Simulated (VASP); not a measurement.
# CaMg (P-6m2) in VASP: further runs

Runs on CaMg. Level: PBEsol. Tasks: single point.

Program: VASP 6.6.1. These are calculated values, not measurements. Logs are shortened: lines on timing, memory, paths and dates and some standing lists are left out, and cuts for length are marked.

### 1 The structure

Symmetry: P-6m2, No. 187, hexagonal system. The conventional cell has a = 3.668 Å, b = 3.668 Å, c = 5.622 Å, α = 90.00°, β = 90.00°, γ = 120.00°. Ca (site symmetry -6m2) has 6 Mg at 3.52 Å and 6 Ca at 3.67 Å as nearest neighbours. Mg (site symmetry -6m2) is surrounded by 6 Ca at 3.52 Å and 6 Mg at 3.67 Å.

The cell comes from a database or a generator and needn't be the stable form of this composition.

### 2 Single point, PBEsol

INCAR

```
ALGO = Normal
EDIFF = 1E-7
ENCUT = 520
GGA = PS
ISIF = 2
ISMEAR = 1
LASPH = True
LCHARG = False
LREAL = False
LWAVE = False
NBANDS = 13
NELM = 60
PREC = Accurate
SIGMA = 0.1
```

KPOINTS

```
k-points
0
Gamma
  7 7 4
```

POSCAR

```
CaMg
1.0
    3.6681185400      0.0000000000      0.0000000000
   -1.8340592700      3.1766838400      0.0000000000
    0.0000000000      0.0000000000      5.6222980000
Ca Mg
1 1
Direct
    0.0000000000      0.0000000000      0.5000000000
    0.6666666700      0.3333333291      0.0000000000
```

Potentials or basis: VASP PAW PBE potentials, release 64 (Ca_sv, Mg).

Command:

```bash
$ cat potpaw_PBE.64/Ca_sv/POTCAR potpaw_PBE.64/Mg/POTCAR > POTCAR
$ mpirun -np 1 vasp_std > vasp.out
```

OUTCAR:

```text
EDIFF = 1E-7
   ENCUT = 520
   GGA = PS
   ISIF = 2
   ISMEAR = 1
   LASPH = True
   LREAL = False
   NELM = 60
   PREC = Accurate

 ion  position               nearest neighbor table
   1  0.000  0.000  0.500-
   2  0.667  0.333  0.000-

  LATTYP: Found a hexagonal cell.
 ALAT       =     3.6681185400
 C/A-ratio  =     1.5327470851

  Lattice vectors:

 A1 = (   3.6681185400,   0.0000000000,   0.0000000000)
 A2 = (  -1.8340592700,   3.1766838400,   0.0000000000)
 A3 = (   0.0000000000,   0.0000000000,   5.6222980000)

Analysis of symmetry for initial positions (statically):
=====================================================================
 Subroutine PRICEL returns:
 Original cell was already a primitive cell.

 Routine SETGRP: Setting up the symmetry group for a
 hexagonal supercell.

 Subroutine GETGRP returns: Found 12 space group operations
 (whereof 12 operations were pure point group operations)
 out of a pool of 24 trial point group operations.

The static configuration has the point symmetry D_3h.

Analysis of symmetry for dynamics (positions and initial velocities):
=====================================================================
 Subroutine PRICEL returns:
 Original cell was already a primitive cell.

 Routine SETGRP: Setting up the symmetry group for a
 hexagonal supercell.

 Subroutine GETGRP returns: Found 12 space group operations
 (whereof 12 operations were pure point group operations)
 out of a pool of 24 trial point group operations.

The dynamic configuration has the point symmetry D_3h.

 Subroutine INISYM returns: Found 12 space group operations
 (whereof 12 operations are pure point group operations),
 and found     1 'primitive' translations

----------------------------------------------------------------------------------------

                                     Primitive cell

  volume of cell :      65.5136

  direct lattice vectors                    reciprocal lattice vectors
     3.668118540  0.000000000  0.000000000     0.272619325  0.157396841  0.000000000
    -1.834059270  3.176683840  0.000000000     0.000000000  0.314793681  0.000000000
     0.000000000  0.000000000  5.622298000     0.000000000  0.000000000  0.177863215

  length of vectors
     3.668118540  3.668118540  5.622298000     0.314793681  0.314793681  0.177863215

  position of ions in fractional coordinates (direct lattice)
     0.000000000  0.000000000  0.500000000
     0.666666670  0.333333329  0.000000000

  ion indices of the primitive-cell ions
   primitive index   ion index
                 1           1
                 2           2

----------------------------------------------------------------------------------------

 KPOINTS: k-points

Automatic generation of k-mesh.
 Grid dimensions read from file:
 generate k-points for:    7    7    4

 Generating k-lattice:

  Cartesian coordinates                     Fractional coordinates (reciprocal lattice)
     0.038945618  0.022485263  0.000000000     0.142857143  0.000000000  0.000000000
     0.000000000  0.044970526  0.000000000     0.000000000  0.142857143  0.000000000
     0.000000000  0.000000000  0.044465804     0.000000000  0.000000000  0.250000000

  Length of vectors
     0.044970526  0.044970526  0.044465804

  Shift w.r.t. Gamma in fractional coordinates (k-lattice)
     0.000000000  0.000000000  0.000000000

 Subroutine IBZKPT returns following result:
 ===========================================

 Found     24 irreducible k-points:

 Following reciprocal coordinates:
            Coordinates               Weight
  0.000000  0.000000  0.000000      1.000000
  0.142857 -0.000000  0.000000      6.000000
  0.285714  0.000000  0.000000      6.000000
  0.428571  0.000000  0.000000      6.000000
  0.142857  0.142857  0.000000      6.000000
  0.285714  0.142857  0.000000     12.000000
[... 16 lines left out ...]
  0.428571  0.142857  0.500000      6.000000
  0.285714  0.285714  0.500000      6.000000
   k-points           NKPTS =     24   k-points in BZ     NKDIM =     24   number of bands    NBANDS=     13
   number of dos      NEDOS =    301   number of ions     NIONS =      2
   total plane-waves  NPLWV =  32928
   dimension x,y,z NGX =    28 NGY =   28 NGZ =   42
   dimension x,y,z NGXF=    56 NGYF=   56 NGZF=   84
   ions per type =               1   1
   NGX,Y,Z   is equivalent  to a cutoff of  12.69, 12.69, 12.42 a.u.
   NGXF,Y,Z  is equivalent  to a cutoff of  25.38, 25.38, 24.84 a.u.
 SYSTEM =  unknown system
   PREC   = accura    normal or accurate (medium, high low for compatibility)
   ISTART =      0    job   : 0-new  1-cont  2-samecut
   ICHARG =      2    charge: 1-file 2-atom 10-const
   ISPIN  =      1    spin polarized calculation?
   LNONCOLLINEAR =      F non collinear calculations
   LSORBIT =      F    spin-orbit coupling
   LASPH  =      T    aspherical Exc in radial PAW
   ENCUT  =  520.0 eV  38.22 Ry    6.18 a.u.   6.82  6.82 10.45*2*pi/ulx,y,z
   NELM   =     60;   NELMIN=  2; NELMDL= -5     # of ELM steps
   EDIFF  = 0.1E-06   stopping-criterion for ELM
   LREAL  =      F    real-space projection
   EDIFFG = 0.1E-05   stopping-criterion for IOM
   NSW    =      0    number of steps for IOM
   IBRION =     -1    ionic relax: 0-MD 1-quasi-New 2-CG
   NFREE  =      0    steps in history (QN), initial steepest desc. (CG)
   ISIF   =      2    stress and relaxation
   ISYM   =      2    0-nonsym 1-usesym 2-fastsym
   POTIM  = 0.5000    time-step for ionic-motion
   TEBEG  =    0.0;   TEEND  =   0.0 temperature during run
   PSTRESS=    0.0 pullay stress
   NELECT =      12.0000    total number of electrons
   NUPDOWN=      -1.0000    fix difference up-down
   EMIN   =  10.00;   EMAX   =-10.00  energy-range for DOS
   EFERMI =   0.00;   METHOD = LEGACY
   ISMEAR =     1;   SIGMA  =   0.10  broadening in eV -4-tet -1-fermi 0-gaus
   EFERMI_NEDOS =   21; number of points for ismear=-14 and -15
   IALGO  =     38    algorithm
   IMIX   =      4    mixing-type and parameters
     AMIX     =   0.40;   BMIX     =  1.00
     AMIX_MAG =   1.60;   BMIX_MAG =  1.00
  volume/ion in A,a.u.               =      32.76       221.05
  Fermi-wavevector in a.u.,A,eV,Ry     =   0.929733  1.756940 11.760919  0.864403
  Thomas-Fermi vector in A             =   2.056047
   LORBIT       =      0    0 simple, 1 ext, 2 COOP (PROOUT), +10 PAW based schemes
   GGA     = PS    functional components
   LHFCALC =     F    Hartree Fock is set to
   AEXX    =    0.0000 exact exchange contribution
   IVDW    =     0    specifies the selected vdW correction
   LEPSILON=     F    determine dielectric tensor
   LRPA    =     F    only Hartree local field effects (RPA)
 non-spin polarized calculation
 Methfessel and Paxton  Order N= 1 SIGMA  =   0.10
  energy-cutoff  :      520.00
  volume of cell :       65.51
 maximum number of plane-waves:      1777
 NGX is ok and might be reduce to    28
   NGX = 13   NGY = 13   NGZ = 21

 number of electron      11.9999996 magnetization

 Free energy of the ion-electron system (eV)
  ---------------------------------------------------
  ext. energy  EPLUGINS =         0.00000000
  ---------------------------------------------------
  free energy    TOTEN  =        -3.73363345 eV

  energy without entropy =       -3.73066581  energy(sigma->0) =       -3.73264423

 E-fermi :   2.0554     XC(G=0):  -8.0740

 val. band max:        2.0372967028   @ k =   0.2857   0.2857   0.2500
 cond. band min:       2.0703119635   @ k =   0.2857   0.0000   0.0000
 fundamental gap:      0.0330152606
 Fermi energy:         2.0553705013

 k-point     1 :       0.0000    0.0000    0.0000
  band No.  band energies     occupation
      1     -39.4854      2.00000
      2     -20.5711      2.00000
      3     -20.4704      2.00000
      4     -20.4704      2.00000
      5      -3.1229      2.00000
      6       1.2409      2.00000
      7       1.6883      2.00000
      8       4.6578      0.00000
      9       4.6578      0.00000
     10       5.9214      0.00000
     11       5.9214      0.00000
     12       6.6321      0.00000
     13      11.0010      0.00000

 k-point     2 :       0.1429   -0.0000    0.0000
  band No.  band energies     occupation
      1     -39.4813      2.00000
      2     -20.5652      2.00000
      3     -20.5105      2.00000
      4     -20.4797      2.00000
      5      -2.7992      2.00000
      6       1.5785      2.00000
      7       1.7928      2.00130
      8       4.1875      0.00000
      9       4.9281      0.00000
     10       5.8035      0.00000
     11       5.8899      0.00000
     12       6.5661      0.00000
     13       8.5907      0.00000

 k-point     3 :       0.2857    0.0000    0.0000
  band No.  band energies     occupation
      1     -39.4720      2.00000
      2     -20.5994      2.00000
      3     -20.5518      2.00000
      4     -20.5005      2.00000
      5      -1.8614      2.00000
      6       2.0703      0.75021
      7       2.3778     -0.00005
      8       3.1350     -0.00000
      9       5.5564      0.00000
     10       5.6583      0.00000
     11       5.6823      0.00000
     12       5.7633      0.00000
     13       7.2412      0.00000

 k-point     4 :       0.4286    0.0000    0.0000
  band No.  band energies     occupation
      1     -39.4645      2.00000
      2     -20.6695      2.00000
      3     -20.5410      2.00000
      4     -20.5171      2.00000
      5      -0.4073      2.00000
      6       1.4623      2.00000
      7       2.3599     -0.00014
      8       2.8526     -0.00000
      9       5.3733      0.00000
     10       5.5272      0.00000
     11       5.5495      0.00000
     12       6.5510      0.00000
     13       7.0656      0.00000

 k-point     5 :       0.1429    0.1429    0.0000
  band No.  band energies     occupation
      1     -39.4745      2.00000
      2     -20.5692      2.00000
      3     -20.5555      2.00000
      4     -20.5005      2.00000
      5      -2.1679      2.00000
      6       1.9927      1.86308
      7       2.1746     -0.07057
      8       3.5152     -0.00000
      9       5.2962      0.00000
     10       5.4447      0.00000
     11       5.9902      0.00000
     12       6.2457      0.00000
     13       7.4846      0.00000
[... 257 lines left out ...]
 k-point    22 :       0.2857    0.1429    0.5000
  band No.  band energies     occupation
      1     -39.4661      2.00000
      2     -20.6368      2.00000
      3     -20.5447      2.00000
      4     -20.5307      2.00000
      5      -0.3739      2.00000
      6       0.8357      2.00000
      7       3.0020     -0.00000
      8       3.0675     -0.00000
      9       4.3566      0.00000
     10       4.4881      0.00000
     11       6.3191      0.00000
     12       6.5469      0.00000
     13       7.6656      0.00000

 k-point    23 :       0.4286    0.1429    0.5000
  band No.  band energies     occupation
      1     -39.4624      2.00000
      2     -20.6663      2.00000
      3     -20.5445      2.00000
      4     -20.5392      2.00000
      5       0.7978      2.00000
      6       1.5946      2.00000
      7       1.8230      2.00491
      8       2.4669     -0.00000
      9       4.2250      0.00000
     10       4.4333      0.00000
     11       6.1146      0.00000
     12       6.8607      0.00000
     13       7.5119      0.00000

 k-point    24 :       0.2857    0.2857    0.5000
  band No.  band energies     occupation
      1     -39.4614      2.00000
      2     -20.6381      2.00000
      3     -20.5840      2.00000
      4     -20.5378      2.00000
      5       0.8506      2.00000
      6       1.9263      2.06970
      7       2.4467     -0.00000
      8       2.7219     -0.00000
      9       2.9392     -0.00000
     10       4.4132      0.00000
     11       6.3605      0.00000
     12       6.8673      0.00000
     13       6.9092      0.00000

------------------------ aborting loop because EDIFF is reached ----------------------------------------

  FORCE on cell =-STRESS in cart. coord.  units (eV):
  Direction    XX          YY          ZZ          XY          YZ          ZX
  --------------------------------------------------------------------------------------
  -------------------------------------------------------------------------------------
  Total       -0.2447944     -0.2447944     -0.2820499      0.0000000      0.0000000      0.0000000
  in kB       -5.9866076     -5.9866076     -6.8977167      0.0000000      0.0000000      0.0000000
  external PRESSURE =      -6.2903106 kB  Pullay stress =       0.0000000 kB

 VOLUME and BASIS-vectors are now :
 -----------------------------------------------------------------------------
  energy-cutoff  :      520.00
  volume of cell :       65.51
      direct lattice vectors                 reciprocal lattice vectors
     3.668118540  0.000000000  0.000000000     0.272619325  0.157396841  0.000000000
    -1.834059270  3.176683840  0.000000000     0.000000000  0.314793681  0.000000000
     0.000000000  0.000000000  5.622298000     0.000000000  0.000000000  0.177863215

 POSITION                                       TOTAL-FORCE (eV/Angst)
 -----------------------------------------------------------------------------------
      0.00000      0.00000      2.81115        -0.000000      0.000000      0.000000
      1.83406      1.05889      0.00000         0.000000     -0.000000      0.000000
 -----------------------------------------------------------------------------------
    total drift:                                0.000000     -0.000000      0.000000

  FREE ENERGIE OF THE ION-ELECTRON SYSTEM (eV)
  ---------------------------------------------------
  free  energy   TOTEN  =        -3.7336334466 eV

  energy  without entropy=       -3.7306658068  energy(sigma->0) =       -3.73264423
```

Wall time 17 s (1 thread of AMD EPYC 7R13 (Zen 3), shared host); peak memory 0.15 GiB.

What came out:

```
Free energy            : -3.7336 eV
Pressure               : -0.6 GPa
Band gap on the k mesh : none (metal or under the smearing width)
```

Stress tensor (GPa, compression positive):
```
-0.60  0.00  0.00
 0.00 -0.60  0.00
 0.00  0.00 -0.69
```

Levels at points of the mesh, in eV from the Fermi level:
```csv
k point,band 3,band 4,band 5,band 6,band 7,band 8,band 9,band 10
"(0.00, 0.00, 0.00)",-22.53,-22.53,-5.18,-0.81,-0.37,2.60,2.60,3.87
"(0.00, 0.00, 0.50)",-22.53,-22.53,-4.26,-3.42,1.56,2.63,2.63,3.74
```

Caveat: the PAW data sets were made with another functional, which shifts forces and pressure a little.

### 3 Single point, PBEsol

INCAR

```
ALGO     = Normal         # electronic algorithm
EDIFF    = 1E-7           # SCF threshold, eV
ENCUT    = 520            # plane-wave cutoff, eV
GGA      = PS             # functional
ISIF     = 2              # what is computed and relaxed
ISMEAR   = 1              # smearing method
LASPH    = True           # aspherical terms in the spheres
LCHARG   = True           # write CHGCAR
LELF     = True           # ELF
LREAL    = False          # projectors in reciprocal space
LVHAR    = True         
LWAVE    = False          # write WAVECAR
NBANDS   = 13             # bands
NELM     = 100            # most SCF steps
PREC     = Accurate       # precision mode
SIGMA    = 0.1            # smearing width, eV
```

KPOINTS

```
k-points
0
Gamma
  9 9 5
```

POSCAR is that of step 2.

Potentials or basis: VASP PAW PBE potentials, release 64 (Ca_sv, Mg).

Command:

```bash
$ cat potpaw_PBE.64/Ca_sv/POTCAR potpaw_PBE.64/Mg/POTCAR > POTCAR
$ mpirun -np 1 vasp_std > vasp.out
```

OUTCAR:

```text
EDIFF = 1E-7
   ENCUT = 520
   GGA = PS
   ISIF = 2
   ISMEAR = 1
   LASPH = True
   LREAL = False
   NELM = 100
   PREC = Accurate

 ion  position               nearest neighbor table
   1  0.000  0.000  0.500-
   2  0.667  0.333  0.000-

  LATTYP: Found a hexagonal cell.
 ALAT       =     3.6681185400
 C/A-ratio  =     1.5327470851

  Lattice vectors:

 A1 = (   3.6681185400,   0.0000000000,   0.0000000000)
 A2 = (  -1.8340592700,   3.1766838400,   0.0000000000)
 A3 = (   0.0000000000,   0.0000000000,   5.6222980000)

Analysis of symmetry for initial positions (statically):
=====================================================================
 Subroutine PRICEL returns:
 Original cell was already a primitive cell.

 Routine SETGRP: Setting up the symmetry group for a
 hexagonal supercell.

 Subroutine GETGRP returns: Found 12 space group operations
 (whereof 12 operations were pure point group operations)
 out of a pool of 24 trial point group operations.

The static configuration has the point symmetry D_3h.

[... 165 lines left out ...]
 cond. band min:       1.9922661888   @ k =   0.4444   0.1111   0.4000
 fundamental gap:      0.0625604451
 Fermi energy:         1.9713018618

 k-point     1 :       0.0000    0.0000    0.0000
  band No.  band energies     occupation
      1     -39.4743      2.00000
      2     -20.5575      2.00000
      3     -20.4614      2.00000
      4     -20.4614      2.00000
      5      -3.1244      2.00000
      6       1.2409      2.00000
      7       1.6857      2.00041
      8       4.6614      0.00000
      9       4.6614      0.00000
     10       5.9290      0.00000
     11       5.9290      0.00000
     12       6.6383      0.00000
     13      11.0004      0.00000
[... 354 lines left out ...]
  band No.  band energies     occupation
      1     -39.4494      2.00000
      2     -20.6081      2.00000
      3     -20.6066      2.00000
      4     -20.5222      2.00000
      5       1.2896      2.00000
      6       1.7453      2.00631
      7       1.9297      1.64104
      8       2.7662     -0.00000
      9       3.2505     -0.00000
     10       5.4288      0.00000
     11       5.6493      0.00000
     12       5.8057      0.00000
     13       6.9484      0.00000

 [... further k-points ...]
[... 5 lines left out ...]
  --------------------------------------------------------------------------------------
  -------------------------------------------------------------------------------------
  Total       -0.2131697     -0.2131697     -0.4104495     -0.0000000      0.0000000      0.0000000
  in kB       -5.2132063     -5.2132063    -10.0378123     -0.0000000      0.0000000      0.0000000
  external PRESSURE =      -6.8214083 kB  Pullay stress =       0.0000000 kB

 VOLUME and BASIS-vectors are now :
 -----------------------------------------------------------------------------
  energy-cutoff  :      520.00
  volume of cell :       65.51
      direct lattice vectors                 reciprocal lattice vectors
     3.668118540  0.000000000  0.000000000     0.272619325  0.157396841  0.000000000
    -1.834059270  3.176683840  0.000000000     0.000000000  0.314793681  0.000000000
     0.000000000  0.000000000  5.622298000     0.000000000  0.000000000  0.177863215

 POSITION                                       TOTAL-FORCE (eV/Angst)
 -----------------------------------------------------------------------------------
      0.00000      0.00000      2.81115         0.000000      0.000000      0.000000
      1.83406      1.05889      0.00000         0.000000     -0.000000      0.000000
 -----------------------------------------------------------------------------------
    total drift:                                0.000000     -0.000000      0.000000

  FREE ENERGIE OF THE ION-ELECTRON SYSTEM (eV)
  ---------------------------------------------------
  free  energy   TOTEN  =        -3.7329956205 eV

  energy  without entropy=       -3.7338162521  energy(sigma->0) =       -3.73326916
```

stdout:

```text
POSCAR found type information on POSCAR CaMg
 POSCAR found :  2 types and       2 ions
 scaLAPACK will be used
 -----------------------------------------------------------------------------
|                                                                             |
|                                                                             |
|     You enforced a specific xc type in the INCAR file but a different       |
|     I HOPE YOU KNOW WHAT YOU ARE DOING!                                     |
|                                                                             |
 -----------------------------------------------------------------------------

 LDA part: xc-table for (Slater+PW92), standard interpolation
 POSCAR, INCAR and KPOINTS ok, starting setup
 FFT: planning ... GRIDC
 FFT: planning ... GRID_SOFT
 FFT: planning ... GRID
 WAVECAR not read
 entering main loop
```

It took 24 s on 1 thread of AMD EPYC 7R13 (Zen 3), shared host; peak memory 0.16 GiB.

Results:

```yaml
Free_energy: -3.7330 eV
Pressure: -0.7 GPa
Band_gap_on_the_k_mesh: none (metal or under the smearing width)
```

Caveat: the PAW data sets were made with another functional, which shifts forces and pressure a little.
